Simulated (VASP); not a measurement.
**Al2O3 (Corundum): excitons from the Bethe-Salpeter equation**

Aim: the optical spectrum of Al2O3 (Corundum) with the electron-hole interaction. The cell has space group R-3c. The start is a cell from a database of measured crystal structures.

Calculated with VASP 6.6.1; PBE; plane waves and PAW (Al_GW, O_GW), in the first sound run; inputs show where later runs differ.

The experiments to compare with:

“Multi-petahertz electron interference in Cr:Al2O3 solid-state material” (2018, pmc:5906618) quotes from earlier work for Al2O3, alpha (corundum) (high-purity reference sample): band gap (optical band gap of host from absorption) 8.7 eV [literature value quoted for a high-purity sample; optical absorption edge, temperature …].

Most raw output is cut from this account.

## 1. The starting structure

The structure is trigonal, space group R-3c (No. 167). The conventional cell has a = 4.760 Å, b = 4.760 Å, c = 12.996 Å, α = 90.00°, β = 90.00°, γ = 120.00°. Al has 6 O at 1.85 to 1.97 Å nearest. Nearest to O lie 4 Al at 1.85 to 1.97 Å. Farther neighbours and most contacts between anions are not listed.

## 2. Ground state

The orbitals come from a self-consistent PBE run with a tight EDIFF and a narrow smearing. KPOINTS_OPT adds the bands along a path, which shows whether the mesh holds the band edges.

Contents of INCAR:

```
SYSTEM = Al2O3
PREC = Accurate
ENCUT = 440
EDIFF = 1E-08
NELM = 100
ISMEAR = 0
SIGMA = 0.01
LREAL = .FALSE.
ALGO = Normal
GGA = PE
NBANDS = 34
LORBIT = 11
LWAVE = .TRUE.
LCHARG = .FALSE.
KPAR = 8
```

Contents of POSCAR:

```
Al2O3
1.0
    2.3802500000      1.3742379782      4.3318666667
   -2.3802500000      1.3742379782      4.3318666667
    0.0000000000     -2.7484759565      4.3318666667
Al O
4 6
Direct
    0.3521600000      0.3521600000      0.3521600000
    0.1478400000      0.1478400000      0.1478400000
    0.6478400000      0.6478400000      0.6478400000
    0.8521600000      0.8521600000      0.8521600000
    0.5566800000      0.9433200000      0.2500000000
    0.2500000000      0.5566800000      0.9433200000
    0.9433200000      0.2500000000      0.5566800000
    0.4433200000      0.0566800000      0.7500000000
    0.7500000000      0.4433200000      0.0566800000
    0.0566800000      0.7500000000      0.4433200000
```

Contents of KPOINTS:

```
Automatic mesh
0
Gamma
6 6 6
0 0 0
```

Contents of KPOINTS_OPT:

```
Line mode
8
Line-mode
Reciprocal
  0.00000000   0.00000000   0.00000000 GAMMA
  0.50000000   0.00000000   0.00000000 L

  0.50000000   0.00000000   0.00000000 L
  0.50000000   0.23376048  -0.23376048 B1

  0.76623952   0.50000000   0.23376048 B
  0.50000000   0.50000000   0.50000000 Z

  0.50000000   0.50000000   0.50000000 Z
  0.00000000   0.00000000   0.00000000 GAMMA

  0.00000000   0.00000000   0.00000000 GAMMA
  0.36688024   0.00000000  -0.36688024 X

  0.63311976   0.36688024   0.00000000 Q
  0.50000000   0.50000000   0.00000000 F

  0.50000000   0.50000000   0.00000000 F
  0.63311976   0.63311976   0.23376048 P1

  0.63311976   0.63311976   0.23376048 P1
  0.50000000   0.50000000   0.50000000 Z

  0.50000000   0.00000000   0.00000000 L
  0.76623952   0.36688024   0.36688024 P
```

The projector-augmented-wave data sets are Al_GW and O_GW (PBE family, release 64).

Run with:

```console
$ mpirun -np 8 vasp_std
```

It took 63 s on 8 MPI ranks of AMD EPYC 7R43, shared host; peak memory 2.2 GiB.

This step gave:

```yaml
free_energy_toten: -74.9356 eV
fermi_energy: 5.228 eV
pressure: 2.055 GPa
least_gap_on_mesh_and_path: 6.219 eV
least_direct_gap_on_mesh_and_path: 6.219 eV
```

The highest empty bands on the path are converged less tightly, to about 0.1 eV. Electronic bands along the path, in eV, zero at the valence-band top; v1 is the highest filled band, c1 the lowest empty one:

```tsv
point	v4	v3	v2	v1	c1	c2	c3	c4
Γ	-0.49	-0.04	-0.04	0.00	6.22	9.15	10.74	11.53
0.57 of the way	-0.79	-0.48	-0.19	-0.14	7.77	9.94	10.28	10.67
L	-0.90	-0.90	-0.27	-0.27	9.47	9.47	9.64	9.64
0.57 of the way	-0.83	-0.83	-0.32	-0.32	9.37	9.37	9.90	9.90
B1	-0.84	-0.84	-0.50	-0.50	9.71	9.71	10.13	10.13
jump to B	-0.84	-0.84	-0.50	-0.50	9.71	9.71	10.13	10.13
0.43 of the way	-0.93	-0.93	-0.57	-0.57	9.54	9.54	10.67	10.67
Z	-0.38	-0.38	-0.38	-0.38	8.68	8.68	11.09	11.09
0.43 of the way	-0.51	-0.51	-0.14	-0.14	7.43	9.19	10.59	11.64
Γ	-0.49	-0.04	-0.04	0.00	6.22	9.15	10.74	11.53
0.43 of the way	-0.79	-0.50	-0.13	-0.05	7.54	9.91	10.26	10.57
X	-0.88	-0.84	-0.56	-0.28	9.50	9.54	9.75	10.22
jump to Q	-0.88	-0.84	-0.56	-0.28	9.50	9.54	9.75	10.22
0.43 of the way	-0.95	-0.80	-0.74	-0.26	9.59	9.76	9.83	10.20
F	-1.02	-0.91	-0.74	-0.25	9.65	9.73	9.94	10.40
0.43 of the way	-1.03	-0.88	-0.75	-0.29	9.72	9.77	9.99	10.29
P1	-1.03	-0.86	-0.74	-0.46	9.74	9.94	10.21	10.38
0.57 of the way	-0.71	-0.65	-0.48	-0.47	9.10	9.11	10.82	11.17
Z	-0.38	-0.38	-0.38	-0.38	8.68	8.68	11.09	11.09
jump to L	-0.90	-0.90	-0.27	-0.27	9.47	9.47	9.64	9.64
0.57 of the way	-1.06	-0.81	-0.47	-0.41	9.32	9.61	9.92	10.21
P	-1.03	-0.86	-0.74	-0.46	9.74	9.94	10.21	10.38
```

Of the projections kept (Al, O), the largest for each band there; the rest of the weight can lie on other orbitals:

```tsv
point	v4	v3	v2	v1	c1	c2	c3	c4
Γ	O 0.94	O 0.96	O 0.96	O 0.95	O 0.54	Al 0.65	Al 0.77	Al 0.68
L	O 0.93	O 0.93	O 0.94	O 0.94	O 0.60	O 0.60	Al 0.68	Al 0.68
B1	O 0.93	O 0.93	O 0.93	O 0.93	Al 0.58	Al 0.58	O 0.51	O 0.51
B	O 0.93	O 0.93	O 0.93	O 0.93	Al 0.58	Al 0.58	O 0.51	O 0.51
Z	O 0.94	O 0.94	O 0.94	O 0.94	O 0.56	O 0.56	Al 0.88	Al 0.88
Γ	O 0.94	O 0.96	O 0.96	O 0.95	O 0.54	Al 0.65	Al 0.77	Al 0.68
```

The cell has a gap of 6.22 eV on mesh and path and a pressure of +2.1 GPa, which holds the misfit of the given cell and coordinates with this functional, and any error of cutoff, mesh and data sets.

## 3. Empty bands

ALGO = Exact makes the empty bands from the converged ground state in one step. LOPTICS writes the k-derivatives of the orbitals (WAVEDER), which give the long-wavelength limit of the screening.

Contents of INCAR:

```
SYSTEM = Al2O3
PREC = Accurate
ENCUT = 440
ISMEAR = 0
SIGMA = 0.01
LREAL = .FALSE.
GGA = PE
NBANDS = 200
ALGO = Exact
NELM = 1
LWAVE = .TRUE.
LCHARG = .FALSE.
LOPTICS = .TRUE.
NEDOS = 1000
CSHIFT = 0.1
```

POSCAR is that of step 2.

KPOINTS is that of step 2.

Run with:

```console
$ mpirun -np 8 vasp_std
```

Wall time 2.7 min (8 MPI ranks); peak memory 3.2 GiB; 18 min of CPU time.

The gap is read on the k-mesh alone, so it is an upper bound where the band edges lie off the mesh.

This step gave:

```
gap on the k-mesh              : 6.219 eV
least direct gap on the k-mesh : 6.219 eV
```

WAVECAR now holds 200 bands for 48 electrons. Its independent-particle dielectric tensor has xx, yy, zz = 3.3, 3.3, 3.3 on this mesh, which isn't tested for convergence in mesh or bands and lacks local fields.

## 4. G0W0

This step: G0W0 on PBE; plane waves and PAW (Al_GW, O_GW) (VASP 6.6.1).

G0W0 keeps orbitals and screening fixed and shifts each of the lowest NBANDSGW levels once. LWAVE keeps the quasiparticle levels in WAVECAR, and the W files hold the screened interaction for the next step.

Contents of INCAR:

```
SYSTEM = Al2O3
PREC = Accurate
ENCUT = 440
ISMEAR = 0
SIGMA = 0.01
LREAL = .FALSE.
GGA = PE
NBANDS = 200
ALGO = EVGW0
NELMGW = 1
ENCUTGW = 100
NOMEGA = 48
PRECFOCK = Fast
NBANDSGW = 32
LWAVE = .TRUE.
LCHARG = .FALSE.
```

POSCAR is that of step 3.

KPOINTS is that of step 3.

Run with:

```console
$ mpirun -np 8 vasp_std
```

Wall time 46 min (8 MPI ranks); peak memory 3.9 GiB; 5.4 h of CPU time.

Numbers from this step:

- quasiparticle gap on the mesh: 8.648 eV
- smallest direct quasiparticle gap on the mesh: 8.648 eV
- gap of the starting orbitals on the mesh: 6.219 eV

GW takes the gap from 6.219 to 8.648 eV. The value holds for 200 bands, ENCUTGW = 100 eV and this mesh, and isn't shown to be converged in them.

## 5. BSE, Tamm-Dancoff

This step: BSE on G0W0 on PBE; plane waves and PAW (Al_GW, O_GW) (VASP 6.6.1).

The Bethe-Salpeter equation adds the screened attraction of electron and hole to the quasiparticle pairs; ANTIRES = 0 leaves out the coupling to antiresonant pairs.

Contents of INCAR:

```
SYSTEM = Al2O3
PREC = Accurate
ENCUT = 440
ISMEAR = 0
SIGMA = 0.01
LREAL = .FALSE.
GGA = PE
NBANDS = 200
ALGO = BSE
NBANDSO = 5
NBANDSV = 5
OMEGAMAX = 25
NEDOS = 1000
CSHIFT = 0.1
PRECFOCK = Fast
LWAVE = .FALSE.
LCHARG = .FALSE.
ENCUTGW = 100
ANTIRES = 0
```

POSCAR is that of step 4.

KPOINTS is that of step 4.

Run with:

```console
$ mpirun -np 8 vasp_std
```

The job ended after 1.8 min (8 MPI ranks; peak memory 4.7 GiB).

This step gave:

```yaml
lowest_excitation: 8.097 eV
direct_gap_less_the_lowest_excitation: 0.5506 eV
```

The imaginary dielectric function has structure finer than the step of the table below, so its rows give means over 0.5 eV, whole bins alone (the curve runs from 0 to 25 eV). Peaks (eV: height): xx 8.18: 1.59, 8.71: 3.02, 9.71: 3.03, 11.01: 4.11, 12.39: 1.91; zz 8.13: 1.38, 8.71: 4.15, 9.83: 3.07, 10.34: 2.75, 11.14: 3.75, 11.96: 2.66.

From 5 filled and 5 empty bands alone, without any pair above OMEGAMAX = 25 eV, so strength is missing wherever others contribute; lines are broadened by CSHIFT, which also makes the tail under the first line. Table of imaginary dielectric function by photon energy; means over each step:

```tsv
photon energy (eV)	xx	zz
0.5	5.1e-4	5.4e-4
1.0	0.00104	0.00112
1.5	0.00158	0.00172
2.0	0.00219	0.00236
2.5	0.00289	0.00311
3.0	0.00368	0.00397
3.5	0.00463	0.00500
4.0	0.00580	0.00627
4.5	0.00733	0.00790
5.0	0.00933	0.0101
5.5	0.0121	0.0131
6.0	0.0164	0.0178
6.5	0.0237	0.0256
7.0	0.0383	0.0417
7.5	0.0845	0.0962
8.0	0.725	0.743
8.5	1.39	1.51
9.0	1.05	1.36
9.5	1.38	0.835
10.0	1.34	1.95
10.5	1.18	1.49
11.0	2.78	2.33
11.5	1.72	2.01
12.0	1.68	2.34
12.5	1.73	1.53
13.0	1.25	1.37
13.5	0.956	1.07
14.0	0.582	0.632
14.5	0.261	0.384
15.0	0.103	0.123
15.5	0.0445	0.0951
16.0	0.0254	0.0526
16.5	0.0146	0.0189
17.0	0.0110	0.0130
17.5	0.00900	0.0101
18.0	0.00727	0.00816
18.5	0.00602	0.00680
19.0	0.00514	0.00575
19.5	0.00443	0.00494
20.0	0.00384	0.00429
20.5	0.00337	0.00377
21.0	0.00298	0.00331
21.5	0.00267	0.00296
22.0	0.00239	0.00266
22.5	0.00215	0.00239
23.0	0.00195	0.00215
23.5	0.00177	0.00196
24.0	0.00162	0.00179
24.5	0.00148	0.00164
```

Some of the lowest 40 states alone, with states under 2.5 meV apart joined, scaled to the strongest line shown. Exciton lines, with heights relative to the strongest:

```tsv
position (eV)	lines merged	oscillator strength
8.097	1	24
8.160	2	52
8.688	2	100
8.715	2	0.0
8.725	1	71
8.808	2	0.0
8.914	2	0.0
8.924	2	19
8.947	1	0.0
8.976	1	0.0
8.983	2	0.0
8.989	2	2.0
9.027	1	0.0
9.128	2	0.0
9.144	2	6.4
9.154	1	0.0
9.165	1	0.0
9.170	1	12
9.214	3	0.0
9.233	2	4.2
9.259	2	0.0
```

The lowest excitation lies at 8.097 eV, -551 meV against the direct gap of these orbitals. No second mesh in this session tests these energies, peaks and heights.

## 6. Without the electron-hole attraction

This step: BSE on G0W0 on PBE, without the electron-hole attraction; plane waves and PAW (Al_GW, O_GW) (VASP 6.6.1).

LADDER = .FALSE. removes the attraction and keeps the local fields, which shows what the attraction does.

Changes to INCAR since step 5:

```diff
@@ -19 +19,2 @@
 ANTIRES = 0
+LADDER = .FALSE.
```

POSCAR is that of step 5.

KPOINTS is that of step 5.

Run with:

```console
$ mpirun -np 8 vasp_std
```

It took 87 s on 8 MPI ranks; peak memory 3.6 GiB; 11 min of CPU time.

This step gave:

| Quantity | Value |
| --- | --- |
| lowest excitation | 8.649 eV |

The imaginary dielectric function has structure finer than the step of the table below, so its rows give means over 1 eV, whole bins alone (the curve runs from 0 to 25 eV). Peaks (eV: height): xx 9.5: 0.733, 10.5: 1.12, 12.1: 1.79, 13.3: 3.45, 13.7: 3.16; zz 9.5: 0.913, 10.5: 0.905, 11.1: 1.88, 13.0: 3.32, 13.8: 3.56.

From 5 filled and 5 empty bands alone, without any pair above OMEGAMAX = 25 eV, so strength is missing wherever others contribute; lines are broadened by CSHIFT, which also makes the tail under the first line. Table of imaginary dielectric function by photon energy; means over each step:

```tsv
photon energy (eV)	xx	zz
1	6.2e-4	6.4e-4
2	0.00129	0.00134
3	0.00207	0.00216
4	0.00308	0.00322
5	0.00452	0.00468
6	0.00678	0.00700
7	0.0111	0.0114
8	0.0276	0.0316
9	0.259	0.248
10	0.545	0.541
11	0.745	0.813
12	1.33	1.05
13	2.56	2.63
14	2.66	3.12
15	0.935	1.32
16	0.104	0.192
17	0.0280	0.0438
18	0.0145	0.0176
19	0.00919	0.0109
20	0.00640	0.00747
21	0.00473	0.00547
22	0.00363	0.00416
23	0.00287	0.00327
24	0.00233	0.00264
```

The lowest excitation lies at 8.649 eV, +552 meV against the Tamm-Dancoff singlet. No second mesh in this session tests these energies, peaks and heights.

## 7. Independent quasiparticles

This step: BSE on G0W0 on PBE, independent quasiparticles; plane waves and PAW (Al_GW, O_GW) (VASP 6.6.1).

With LADDER and LHARTREE off the pairs don't interact at all, so the lowest line must equal the direct gap.

Changes to INCAR since step 6:

```diff
@@ -20 +20,2 @@
 LADDER = .FALSE.
+LHARTREE = .FALSE.
```

POSCAR is that of step 6.

KPOINTS is that of step 6.

Run with:

```console
$ mpirun -np 8 vasp_std
```

Elapsed: 39 s, on 8 MPI ranks; peak memory 3.6 GiB.

This step gave:

- lowest excitation: 8.648 eV

The imaginary dielectric function has structure finer than the step of the table below, so its rows give means over 1 eV, whole bins alone (the curve runs from 0 to 25 eV). Peaks (eV: height): xx 9.5: 0.796, 10.5: 1.20, 12.0: 1.96, 13.2: 3.36; zz 9.5: 1.04, 10.5: 1.03, 11.1: 2.03, 12.0: 1.91, 13.0: 3.57, 13.7: 3.27.

From 5 filled and 5 empty bands alone, without any pair above OMEGAMAX = 25 eV, so strength is missing wherever others contribute; lines are broadened by CSHIFT, which also makes the tail under the first line. The imaginary dielectric function by photon energy; means over each step:

```tsv
photon energy (eV)	xx	zz
1	6.3e-4	6.7e-4
2	0.00131	0.00138
3	0.00211	0.00226
4	0.00317	0.00337
5	0.00466	0.00495
6	0.00702	0.00743
7	0.0116	0.0123
8	0.0293	0.0346
9	0.282	0.284
10	0.594	0.610
11	0.788	0.918
12	1.44	1.27
13	2.61	2.81
14	2.49	2.76
15	0.839	1.10
16	0.0943	0.173
17	0.0265	0.0405
18	0.0139	0.0165
19	0.00890	0.0103
20	0.00623	0.00712
21	0.00461	0.00521
22	0.00356	0.00400
23	0.00281	0.00315
24	0.00228	0.00255
```

The lowest excitation lies at 8.648 eV, +551 meV against the Tamm-Dancoff singlet. No second mesh in this session tests these energies, peaks and heights.

## 8. Summary

This step: BSE on G0W0 on PBE; plane waves and PAW (VASP 6.6.1).

Derived from the runs above.

Cost is wall time times ranks on a shared host, for this step alone, without the steps before it. Excitations by level:

```tsv
level	first excitation (eV)	cost (core minutes)
BSE, Tamm-Dancoff	8.097	14.4
without the electron-hole attraction	8.649	11.6
independent quasiparticles	8.648	5.2
```

## 9. Results

| Item | Value |
| --- | --- |
| BSE, Tamm-Dancoff | lowest vertical excitation 8.097 eV; direct gap 8.648 eV |
| without the electron-hole attraction | lowest vertical excitation 8.649 eV; direct gap 8.648 eV |
| independent quasiparticles | lowest vertical excitation 8.648 eV; direct gap 8.648 eV |

The Bethe-Salpeter equation puts the lowest vertical singlet excitation at 8.097 eV, 0.55 eV below the direct gap of 8.648 eV; the states within 10 meV of it carry 24 % of the strength of the strongest such group among the lowest 40 states. The attraction moves the centre of weight of eps2 xx over the computed range by -1.85 eV against the run without the attraction. The spectra were run on one mesh, so the distance from the gap isn't shown to be converged; coarse meshes tend to overstate it. Bands, response cutoff and mesh of the GW step weren't tested in this session. Only the bands set by NBANDSO and NBANDSV form pairs, and any pair above OMEGAMAX = 25 eV is dropped, so the spectrum is that of this window; the window can cut degenerate bands, and the ratio of directions in the curves is that of the window, not of the crystal. Not tabulated here, as repeats of values shown or as unfit to read for their mesh, reference level or band range: eps2 curves (empty bands); eps1 curves and static values (BSE, empty bands, independent quasiparticles, without the electron-hole attraction); line lists of runs without attraction (independent quasiparticles, without the electron-hole attraction).

Calculation against experiment:

| quantity | measured | PBE | G0W0 on PBE |
| --- | --- | --- | --- |
| band gap (least gap) (eV) | 8.7 | 6.22 (-2.48 eV) | 8.65 (-0.05 eV) |

Measured values from pmc:5906618 (2018).

**Verdict.** For the band gap, of the levels listed nearest comes G0W0 on PBE (-0.05 eV, good agreement) and farthest PBE (-2.48 eV, a clear miss). An optical gap can lie under the band gap by the exciton's binding. Zero-point and thermal motion shift the measured gap. No cell relaxation is part of this session.

[Lines on the potential files, build, host, timing and source positions are cut from VASP's logs without a mark.]

[Logs are printed without paths, hosts, clocks, repeated set-up lines and the standing remarks that a program may print on its own settings, such as how far it seeks lower states.]

[Hosts, paths, dates, database ids (printed as entryN), source tags and the programs' standing remarks are cut or masked in the printed files.]

[Pressures printed for these runs are not shown converged in the cutoff: they can be off by several GPa and have the wrong sign.]

[In band tables of VASP the shares of atoms and orbitals are scaled to a sum of 1 inside the atoms' spheres.]
